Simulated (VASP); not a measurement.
# GdNi (Cmcm) in VASP: single point with LDA

Aim: the single point of GdNi with LDA.

Program: VASP 6.6.1. These are calculated values, not measurements. Logs are shortened: lines on timing, memory, paths and dates and some standing lists are left out, and cuts for length are marked.

## (1) The cell of the first run

Symmetry: Cmcm, No. 63, orthorhombic system. Conventional cell: a = 3.778 Å, b = 10.365 Å, c = 4.221 Å, α = 90.00°, β = 90.00°, γ = 90.00°. Within 3.8 Å of Gd (site symmetry m2m) lie 7 Ni at 2.90 to 2.99 Å and 8 Gd at 3.59 to 3.78 Å. Within 3.4 Å of Ni (site symmetry m2m) lie 2 Ni at 2.58 Å and 7 Gd at 2.90 to 2.99 Å.

## (2) Single point, LDA, collinear spin, ferromagnetic start

Input file INCAR:

```
SYSTEM = GdNi
PREC = Accurate
ENCUT = 520
EDIFF = 1E-7
ISMEAR = -1
SIGMA = 0.05
LREAL = .False.
LASPH = .True.
NELM = 150
ALGO = Normal
ISIF = 2
LWAVE = .False.
LCHARG = .True.
ISPIN = 2
MAGMOM = 7 7 1.5 1.5
LORBIT = 11
LMAXMIX = 6
GGA = CA
LELF = .True.
LVHAR = .True.
NBANDS = 40
```

Input file KPOINTS:

```
regular mesh
0
Gamma
  6 6 5
  0 0 0
```

Input file POSCAR:

```
GdNi
1.0
    1.8890000000     -5.1825000000      0.0000000000
    1.8890000000      5.1825000000      0.0000000000
    0.0000000000      0.0000000000      4.2210000000
Gd Ni
2 2
Direct
    0.8600000000      0.1400000000      0.2500000000
    0.1400000000      0.8600000000      0.7500000000
    0.5720000000      0.4280000000      0.2500000000
    0.4280000000      0.5720000000      0.7500000000
```

Potentials or basis: VASP PAW PBE potentials, release 64 (Gd, Ni).

Run with:

```
> cat potpaw_PBE.64/Gd/POTCAR potpaw_PBE.64/Ni/POTCAR > POTCAR
> mpirun -np 1 vasp_std > vasp.out
```

OUTCAR:

```text
SYSTEM = GdNi
   PREC = Accurate
   ENCUT = 520
   EDIFF = 1E-7
   ISMEAR = -1
   LREAL = .False.
   LASPH = .True.
   NELM = 150
   ISIF = 2
   ISPIN = 2
   LORBIT = 11
   GGA = CA

 ion  position               nearest neighbor table
   1  0.860  0.140  0.250-   3 2.90   3 2.90   4 2.92   4 2.92   4 2.92   4 2.92   3 2.99
   2  0.140  0.860  0.750-   4 2.90   4 2.90   3 2.92   3 2.92   3 2.92   3 2.92   4 2.99
   3  0.572  0.428  0.250-   4 2.58   4 2.58   1 2.90   1 2.90   2 2.92   2 2.92   2 2.92   2 2.92
                             1 2.99
   4  0.428  0.572  0.750-   3 2.58   3 2.58   2 2.90   2 2.90   1 2.92   1 2.92   1 2.92   1 2.92
                             2 2.99

  LATTYP: Found a base centered orthorhombic cell.
 ALAT       =     3.7780000000
 B/A-ratio  =     2.7435150873
 C/A-ratio  =     1.1172578084

  Lattice vectors:

 A1 = (   1.8890000000,  -5.1825000000,   0.0000000000)
 A2 = (   1.8890000000,   5.1825000000,   0.0000000000)
 A3 = (   0.0000000000,   0.0000000000,   4.2210000000)

Analysis of symmetry for initial positions (statically):
=====================================================================
 Subroutine PRICEL returns:
 Original cell was already a primitive cell.

 Routine SETGRP: Setting up the symmetry group for a
 base centered orthorhombic supercell.

 Subroutine GETGRP returns: Found  8 space group operations
 (whereof  4 operations were pure point group operations)
 out of a pool of  8 trial point group operations.

The static configuration has the point symmetry C_2h.
 The point group associated with its full space group is D_2h.

Analysis of symmetry for dynamics (positions and initial velocities):
=====================================================================
 Subroutine PRICEL returns:
 Original cell was already a primitive cell.

 Routine SETGRP: Setting up the symmetry group for a
 base centered orthorhombic supercell.

 Subroutine GETGRP returns: Found  8 space group operations
 (whereof  4 operations were pure point group operations)
 out of a pool of  8 trial point group operations.

The dynamic configuration has the point symmetry C_2h.
 The point group associated with its full space group is D_2h.

Analysis of structural, dynamic, and magnetic symmetry:
=====================================================================
 Subroutine PRICEL returns:
 Original cell was already a primitive cell.

 Routine SETGRP: Setting up the symmetry group for a
 base centered orthorhombic supercell.

 Subroutine GETGRP returns: Found  8 space group operations
 (whereof  4 operations were pure point group operations)
 out of a pool of  8 trial point group operations.

The overall configuration has the point symmetry C_2h.
 The point group associated with its full space group is D_2h.

 Subroutine INISYM returns: Found  8 space group operations
 (whereof  4 operations are pure point group operations),
 and found     1 'primitive' translations

----------------------------------------------------------------------------------------

                                     Primitive cell

  volume of cell :      82.6450

  direct lattice vectors                    reciprocal lattice vectors
     1.889000000 -5.182500000  0.000000000     0.264690312 -0.096478534  0.000000000
     1.889000000  5.182500000  0.000000000     0.264690312  0.096478534  0.000000000
     0.000000000  0.000000000  4.221000000     0.000000000  0.000000000  0.236910685

  length of vectors
     5.516033652  5.516033652  4.221000000     0.281725165  0.281725165  0.236910685

  position of ions in fractional coordinates (direct lattice)
     0.860000000  0.140000000  0.250000000
     0.140000000  0.860000000  0.750000000
     0.572000000  0.428000000  0.250000000
     0.428000000  0.572000000  0.750000000

  ion indices of the primitive-cell ions
   primitive index   ion index
                 1           1
                 2           2
                 3           3
                 4           4

----------------------------------------------------------------------------------------

 KPOINTS: regular mesh

Automatic generation of k-mesh.
 Grid dimensions read from file:
 generate k-points for:    6    6    5

 Generating k-lattice:

  Cartesian coordinates                     Fractional coordinates (reciprocal lattice)
     0.044115052 -0.016079756  0.000000000     0.166666667 -0.000000000  0.000000000
     0.044115052  0.016079756  0.000000000    -0.000000000  0.166666667  0.000000000
     0.000000000  0.000000000  0.047382137     0.000000000  0.000000000  0.200000000

  Length of vectors
     0.046954194  0.046954194  0.047382137

  Shift w.r.t. Gamma in fractional coordinates (k-lattice)
     0.000000000  0.000000000  0.000000000

 Subroutine IBZKPT returns following result:
 ===========================================

 Found     39 irreducible k-points:

 Following reciprocal coordinates:
            Coordinates               Weight
  0.000000  0.000000  0.000000      1.000000
  0.166667 -0.000000  0.000000      4.000000
  0.333333 -0.000000  0.000000      4.000000
  0.500000 -0.000000  0.000000      2.000000
  0.166667  0.166667  0.000000      2.000000
  0.333333  0.166667  0.000000      4.000000
[... 16 lines left out ...]
  0.333333  0.333333  0.200000      4.000000
  0.500000  0.333333  0.200000      8.000000
 [... further k-points ...]
   k-points           NKPTS =     39   k-points in BZ     NKDIM =     39   number of bands    NBANDS=     40
   number of dos      NEDOS =    301   number of ions     NIONS =      4
   total plane-waves  NPLWV =  56448
   dimension x,y,z NGX =    42 NGY =   42 NGZ =   32
   dimension x,y,z NGXF=    84 NGYF=   84 NGZF=   64
   ions per type =               2   2
   NGX,Y,Z   is equivalent  to a cutoff of  12.66, 12.66, 12.60 a.u.
   NGXF,Y,Z  is equivalent  to a cutoff of  25.32, 25.32, 25.21 a.u.
 SYSTEM =  GdNi
   PREC   = accura    normal or accurate (medium, high low for compatibility)
   ISTART =      0    job   : 0-new  1-cont  2-samecut
   ICHARG =      2    charge: 1-file 2-atom 10-const
   ISPIN  =      2    spin polarized calculation?
   LNONCOLLINEAR =      F non collinear calculations
   LSORBIT =      F    spin-orbit coupling
   LASPH  =      T    aspherical Exc in radial PAW
   ENCUT  =  520.0 eV  38.22 Ry    6.18 a.u.  10.26 10.26  7.85*2*pi/ulx,y,z
   NELM   =    150;   NELMIN=  2; NELMDL= -5     # of ELM steps
   EDIFF  = 0.1E-06   stopping-criterion for ELM
   LREAL  =      F    real-space projection
   EDIFFG = 0.1E-05   stopping-criterion for IOM
   NSW    =      0    number of steps for IOM
   IBRION =     -1    ionic relax: 0-MD 1-quasi-New 2-CG
   NFREE  =      0    steps in history (QN), initial steepest desc. (CG)
   ISIF   =      2    stress and relaxation
   ISYM   =      2    0-nonsym 1-usesym 2-fastsym
   POTIM  = 0.5000    time-step for ionic-motion
   TEBEG  =    0.0;   TEEND  =   0.0 temperature during run
   PSTRESS=    0.0 pullay stress
   NELECT =      56.0000    total number of electrons
   NUPDOWN=      -1.0000    fix difference up-down
   EMIN   =  10.00;   EMAX   =-10.00  energy-range for DOS
   EFERMI =   0.00;   METHOD = LEGACY
   ISMEAR =    -1;   SIGMA  =   0.05  broadening in eV -4-tet -1-fermi 0-gaus
   EFERMI_NEDOS =   21; number of points for ismear=-14 and -15
   IALGO  =     38    algorithm
   IMIX   =      4    mixing-type and parameters
     AMIX     =   0.40;   BMIX     =  1.00
     AMIX_MAG =   1.60;   BMIX_MAG =  1.00
  volume/ion in A,a.u.               =      20.66       139.43
  Fermi-wavevector in a.u.,A,eV,Ry     =   1.437911  2.717258 28.131238  2.067588
  Thomas-Fermi vector in A             =   2.556936
   LORBIT       =     11    0 simple, 1 ext, 2 COOP (PROOUT), +10 PAW based schemes
   GGA     = CA    functional components
   LHFCALC =     F    Hartree Fock is set to
   AEXX    =    0.0000 exact exchange contribution
   IVDW    =     0    specifies the selected vdW correction
   LEPSILON=     F    determine dielectric tensor
   LRPA    =     F    only Hartree local field effects (RPA)
 spin polarized calculation
  energy-cutoff  :      520.00
  volume of cell :       82.65
 maximum number of plane-waves:      2243
 NGX is ok and might be reduce to    42
   NGX = 21   NGY = 21   NGZ = 15

 number of electron      55.9999982 magnetization      14.3774110

 Free energy of the ion-electron system (eV)
  ---------------------------------------------------
  ext. energy  EPLUGINS =         0.00000000
  ---------------------------------------------------
  free energy    TOTEN  =       -38.04783267 eV

  energy without entropy =      -38.01435173  energy(sigma->0) =      -38.03109220

 E-fermi :   4.4913     XC(G=0): -11.4334

 val. band max:        4.4912219470   @ k =   0.3333  -0.0000   0.2000
 cond. band min:       4.5174836277   @ k =   0.5000   0.1667   0.4000
 fundamental gap:      0.0262616807
 Fermi energy:         4.4912979447

 spin component 1

 k-point     1 :       0.0000    0.0000    0.0000
  band No.  band energies     occupation
      1     -39.9272      1.00000
      2     -39.8636      1.00000
      3     -17.7855      1.00000
      4     -17.6110      1.00000
      5     -17.4165      1.00000
      6     -17.3180      1.00000
[... 32 lines left out ...]
     39       6.6198      0.00000
     40       6.9046      0.00000

 k-point     2 :       0.1667   -0.0000    0.0000
  band No.  band energies     occupation
      1     -39.9204      1.00000
      2     -39.8642      1.00000
      3     -17.7651      1.00000
      4     -17.5887      1.00000
      5     -17.5008      1.00000
      6     -17.3866      1.00000
[... 935 lines left out ...]
     39       5.7506      0.00000
     40       7.3346      0.00000

 k-point    24 :       0.5000    0.3333    0.2000
  band No.  band energies     occupation
      1     -39.8986      1.00000
      2     -39.8839      1.00000
      3     -17.7056      1.00000
      4     -17.6246      1.00000
      5     -17.5239      1.00000
      6     -17.3941      1.00000
[... 32 lines left out ...]
     39       6.4710      0.00000
     40       7.4341      0.00000

 [... further k-points ...]

 spin component 2

 k-point     1 :       0.0000    0.0000    0.0000
  band No.  band energies     occupation
      1     -37.0767      1.00000
      2     -36.9963      1.00000
      3     -15.7656      1.00000
      4     -15.5539      1.00000
      5     -15.3100      1.00000
      6     -15.1929      1.00000
[... 32 lines left out ...]
     39       7.3400      0.00000
     40       7.8014      0.00000

 k-point     2 :       0.1667   -0.0000    0.0000
  band No.  band energies     occupation
      1     -37.0680      1.00000
      2     -36.9970      1.00000
      3     -15.7401      1.00000
      4     -15.5266      1.00000
      5     -15.4175      1.00000
      6     -15.2815      1.00000
[... 935 lines left out ...]
     39       6.4614      0.00000
     40       8.0580      0.00000

 k-point    24 :       0.5000    0.3333    0.2000
  band No.  band energies     occupation
      1     -37.0403      1.00000
      2     -37.0218      1.00000
      3     -15.6746      1.00000
      4     -15.5754      1.00000
      5     -15.4478      1.00000
      6     -15.2874      1.00000
[... 32 lines left out ...]
     39       7.1494      0.00000
     40       8.1629      0.00000

 [... further k-points ...]
[... 5 lines left out ...]
  --------------------------------------------------------------------------------------
  -------------------------------------------------------------------------------------
  Total       -3.5089519     -3.8970066     -4.0654582      0.0000000      0.0000000      0.0000000
  in kB      -68.0254442    -75.5483721    -78.8140171      0.0000000      0.0000000      0.0000000
  external PRESSURE =     -74.1292778 kB  Pullay stress =       0.0000000 kB

 VOLUME and BASIS-vectors are now :
 -----------------------------------------------------------------------------
  energy-cutoff  :      520.00
  volume of cell :       82.65
      direct lattice vectors                 reciprocal lattice vectors
     1.889000000 -5.182500000  0.000000000     0.264690312 -0.096478534  0.000000000
     1.889000000  5.182500000  0.000000000     0.264690312  0.096478534  0.000000000
     0.000000000  0.000000000  4.221000000     0.000000000  0.000000000  0.236910685

 POSITION                                       TOTAL-FORCE (eV/Angst)
 -----------------------------------------------------------------------------------
      1.88900     -3.73140      1.05525         0.000000     -0.315003      0.000000
      1.88900      3.73140      3.16575         0.000000      0.315003     -0.000000
      1.88900     -0.74628      1.05525         0.000000      0.127390     -0.000000
      1.88900      0.74628      3.16575         0.000000     -0.127390     -0.000000
 -----------------------------------------------------------------------------------
    total drift:                                0.000000     -0.000000      0.000000

  FREE ENERGIE OF THE ION-ELECTRON SYSTEM (eV)
  ---------------------------------------------------
  free  energy   TOTEN  =       -38.0478326710 eV

  energy  without entropy=      -38.0143517258  energy(sigma->0) =      -38.03109220

 total charge

# of ion       s       p       d       f       tot
--------------------------------------------------
    1        2.062   5.558   0.552   7.030  15.202
    2        2.062   5.558   0.552   7.030  15.202
    3        0.583   0.297   8.388   0.000   9.269
    4        0.583   0.297   8.388   0.000   9.269
--------------------------------------------------
tot          5.291  11.711  17.880  14.059  48.941

 magnetization (x)

# of ion       s       p       d       f       tot
--------------------------------------------------
    1        0.005  -0.048   0.106   6.759   6.823
    2        0.005  -0.048   0.106   6.759   6.823
    3       -0.008   0.028   0.007   0.000   0.028
    4       -0.008   0.028   0.007   0.000   0.028
--------------------------------------------------
tot         -0.006  -0.039   0.227  13.519  13.701
```

Wall time 5.5 min (1 thread of Intel Xeon 6975P-C (Granite Rapids), shared host); peak memory 0.34 GiB.

What came out:

```
Free energy                                           : -38.0478 eV
Pressure                                              : -7.4 GPa
Largest force                                         : 0.315 eV/Å
Net moment                                            : 14.38 μB per cell
Site moments                                          : Gd +6.82; Ni +0.03 μB
Valence electrons inside the program's atomic spheres : Gd 15.20; Ni 9.27
```

Forces on the atoms (eV/Å):
```
Gd   0.000 -0.315  0.000
Gd   0.000  0.315  0.000
Ni   0.000  0.127  0.000
Ni   0.000 -0.127  0.000
```

Stress tensor (GPa, compression positive):
```
-6.80  0.00  0.00
 0.00 -7.55  0.00
 0.00  0.00 -7.88
```

Caveat: the cell stands under tension; the PAW data sets were made with another functional, which shifts forces and pressure a little; spin-orbit coupling is left out, which moves the levels of the heavy elements; semilocal functionals describe open f shells poorly, which spoils levels, moments and volumes. The state reached can hang on the start; a lower one may exist.
